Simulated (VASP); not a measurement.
# Tb3YPb (Pm-3m) in VASP: further runs, part 2 of 2

VASP 6.6.1. Earlier steps stand in the parts before.

## 4. Relaxation of cell and atoms, PBE

This run uses another cell than the first one, of 29.34 Å³/atom.

Contents of INCAR:

```
SYSTEM = Tb3YPb
PREC     = Accurate       ! precision mode
ENCUT    = 500            ! plane-wave cutoff, eV
EDIFF    = 1E-7           ! SCF threshold, eV
ISMEAR   = 0              ! smearing method
SIGMA    = 0.2            ! smearing width, eV
LREAL    = .FALSE.        ! projectors in reciprocal space
LASPH    = .TRUE.         ! aspherical terms in the spheres
NELM     = 200            ! most SCF steps
ALGO     = Normal         ! electronic algorithm
ISIF     = 3              ! what is computed and relaxed
LWAVE    = .FALSE.        ! write WAVECAR
LCHARG   = .FALSE.        ! write CHGCAR
GGA      = PE             ! functional
IBRION   = 2              ! ionic algorithm
NSW      = 36             ! ionic steps
EDIFFG   = -0.08          ! ionic threshold
GGA_COMPAT= .FALSE.      
NELMIN   = 4            
LMAXMIX  = 6              ! l up to which the mixer works
```

Contents of KPOINTS:

```
Automatic mesh
0
G
  3 3 3
  0 0 0
```

Contents of POSCAR:

```
Tb3YPb
1.0
    5.2743010600      0.0000000000      0.0000000000
    0.0000000000      5.2743010600      0.0000000000
    0.0000000000      0.0000000000      5.2743010600
Tb Y Pb
3 1 1
Direct
    0.0000000000      0.5000000000      0.5000000000
    0.5000000000      0.0000000000      0.5000000000
    0.5000000000      0.5000000000      0.0000000000
    0.0000000000      0.0000000000      0.0000000000
    0.5000000000      0.5000000000      0.5000000000
```

Potentials or basis: VASP PAW PBE potentials, release 64 (Tb_3, Y_sv, Pb_d), 4f in core.

Started as:

```
> cat potpaw_PBE.64/Tb_3/POTCAR potpaw_PBE.64/Y_sv/POTCAR potpaw_PBE.64/Pb_d/POTCAR > POTCAR
> mpirun -np 1 vasp_std > vasp.out
```

OUTCAR:

```text
SYSTEM = Tb3YPb
   PREC = Accurate
   ENCUT = 500
   EDIFF = 1E-7
   ISMEAR = 0
   LREAL = .FALSE.
   LASPH = .TRUE.
   NELM = 200
   ISIF = 3
   GGA = PE
   IBRION = 2
   NSW = 36
   EDIFFG = -0.08
   NELMIN = 4

 ion  position               nearest neighbor table
   1  0.000  0.500  0.500-   5 2.64   5 2.64   4 3.73   2 3.73   3 3.73   4 3.73   2 3.73   4 3.73
                             4 3.73   2 3.73   3 3.73   3 3.73   3 3.73   2 3.73
   2  0.500  0.000  0.500-   5 2.64   5 2.64   4 3.73   1 3.73   3 3.73   4 3.73   1 3.73   3 3.73
                             3 3.73   3 3.73   1 3.73   4 3.73   4 3.73   1 3.73
   3  0.500  0.500  0.000-   5 2.64   5 2.64   4 3.73   1 3.73   1 3.73   2 3.73   2 3.73   2 3.73
                             4 3.73   2 3.73   1 3.73   4 3.73   1 3.73   4 3.73
   4  0.000  0.000  0.000-   1 3.73   2 3.73   3 3.73   1 3.73   2 3.73   1 3.73   3 3.73   1 3.73
                             2 3.73   3 3.73   2 3.73   3 3.73
   5  0.500  0.500  0.500-   1 2.64   2 2.64   3 2.64   3 2.64   2 2.64   1 2.64

  LATTYP: Found a simple cubic cell.
[... 177 lines left out ...]

 k-point     1 :       0.0000    0.0000    0.0000
  band No.  band energies     occupation
      1     -38.7576      2.00000
      2     -18.7373      2.00000
      3     -18.7373      2.00000
      4     -18.7373      2.00000
      5     -18.3682      2.00000
      6     -18.3682      2.00000
[... 202 lines left out ...]
--------------------------------------- Ionic step        3  -------------------------------------------

 number of electron      51.9999981 magnetization

 Free energy of the ion-electron system (eV)
  ---------------------------------------------------
  ext. energy  EPLUGINS =         0.00000000
  ---------------------------------------------------
  free energy    TOTEN  =       -21.87866483 eV

  energy without entropy =      -21.67920368  energy(sigma->0) =      -21.77893425

 E-fermi :   2.7414     XC(G=0):  -8.8388

 val. band max:        2.6198095530   @ k =   0.3333   0.0000   0.0000
 cond. band min:       2.7485443049   @ k =   0.3333   0.3333   0.0000
 fundamental gap:      0.1287347520
 Fermi energy:         2.7413795182

 k-point     1 :       0.0000    0.0000    0.0000
  band No.  band energies     occupation
      1     -41.3859      2.00000
      2     -21.2674      2.00000
      3     -21.2674      2.00000
      4     -21.2674      2.00000
      5     -20.5429      2.00000
      6     -20.5429      2.00000
[... 157 lines left out ...]
  FREE ENERGIE OF THE ION-ELECTRON SYSTEM (eV)
  ---------------------------------------------------
  free  energy   TOTEN  =       -21.8786648256 eV

  energy  without entropy=      -21.6792036826  energy(sigma->0) =      -21.77893425

 reached required accuracy - stopping structural energy minimisation
```

CONTCAR:

```text
Tb3YPb
   1.00000000000000
     5.8279998709436756   -0.0000000000000000    0.0000000000000000
    -0.0000000000000000    5.8279998709436756   -0.0000000000000000
     0.0000000000000000   -0.0000000000000000    5.8279998709436756
  Tb              Y               Pb
     3     1     1
Direct
     0.0000000000000000    0.5000000000000000    0.5000000000000000
     0.5000000000000000    0.0000000000000000    0.5000000000000000
     0.5000000000000000    0.5000000000000000    0.0000000000000000
     0.0000000000000000    0.0000000000000000    0.0000000000000000
     0.5000000000000000    0.5000000000000000    0.5000000000000000

  0.00000000E+00  0.00000000E+00  0.00000000E+00
  0.00000000E+00  0.00000000E+00  0.00000000E+00
  0.00000000E+00  0.00000000E+00  0.00000000E+00
  0.00000000E+00  0.00000000E+00  0.00000000E+00
  0.00000000E+00  0.00000000E+00  0.00000000E+00
```

Wall time 96 s (1 thread of Intel Xeon Platinum 8488C (Sapphire Rapids), shared host); peak memory 0.25 GiB.

Results:

| Property | Result |
| --- | --- |
| Free energy | -21.8787 eV |
| Relaxed volume | 39.59 Å³/atom |
| Relaxed cell | a = 5.828 Å, b = 5.828 Å, c = 5.828 Å, α = 90.00°, β = 90.00°, γ = 90.00° |
| Space group after relaxing (to 0.1 Å) | Pm-3m (No. 221) |
| Energy gained by relaxing | 530.7 meV/atom |
| Ionic steps | 3 |
| Pressure after relaxing | -0.2 GPa |
| Band gap on the k mesh | zero (bands 26 and 27 overlap by 0.46 eV) |

The path:
| step | energy change (eV) | largest force (eV/Å) | pressure (GPa) | volume (Å³) |
| --- | --- | --- | --- | --- |
| 1 | 0.0000 | 0.0000 | 21.05 | 146.72 |
| 2 | -1.6296 | 0.0000 | -5.72 | 244.76 |
| 3 | -2.6537 | 0.0000 | -0.16 | 197.95 |

Final structure:
```xyz
5
Lattice="5.8280 0.0000 0.0000 0.0000 5.8280 0.0000 0.0000 0.0000 5.8280" Properties=species:S:1:pos:R:3 pbc="T T T"
Tb    0.0000    2.9140    2.9140
Tb    2.9140    0.0000    2.9140
Tb    2.9140    2.9140    0.0000
Y     0.0000    0.0000    0.0000
Pb    2.9140    2.9140    2.9140
```

Caveat: the k points lie up to 0.36 Å⁻¹ apart in the final cell; the volume moved by over 15 % at a fixed basis, so the end points are rough; spin-orbit coupling is left out, which moves the levels of the heavy elements; the 4f electrons are frozen in the core, so they carry no moment and show no levels.

## 5. Summary

```csv
cell,gap on the mesh (eV),pressure (GPa),relaxed volume (Å³/atom)
"relaxed from a = 4.926 Å, 5 atoms, atomic positions A",none,-0.2,39.56
"relaxed from a = 5.081 Å, 5 atoms, atomic positions B",none,0.3,35.05
"relaxed from a = 5.274 Å, 5 atoms, atomic positions A",none,-0.2,39.59
```

Alike in all rows: task relaxation of cell and atoms; level PBE; potentials or basis VASP PAW PBE potentials, release 64 (Tb_3, Y_sv, Pb_d), 4f in core; no spin polarisation; k mesh 3 × 3 × 3; cutoff (eV) 500; smearing gaussian 0.2 eV.

Caveats: all runs use coarse meshes; the volume moved by over 15 % at a fixed basis, so the end points are rough; spin-orbit coupling is left out, which moves the levels of the heavy elements; the 4f electrons are frozen in the core, so they carry no moment and show no levels.

Absolute energies hang on the potentials; compare differences alone.

The gap in the log of VASP goes by the Fermi energy; the results here count the filled bands.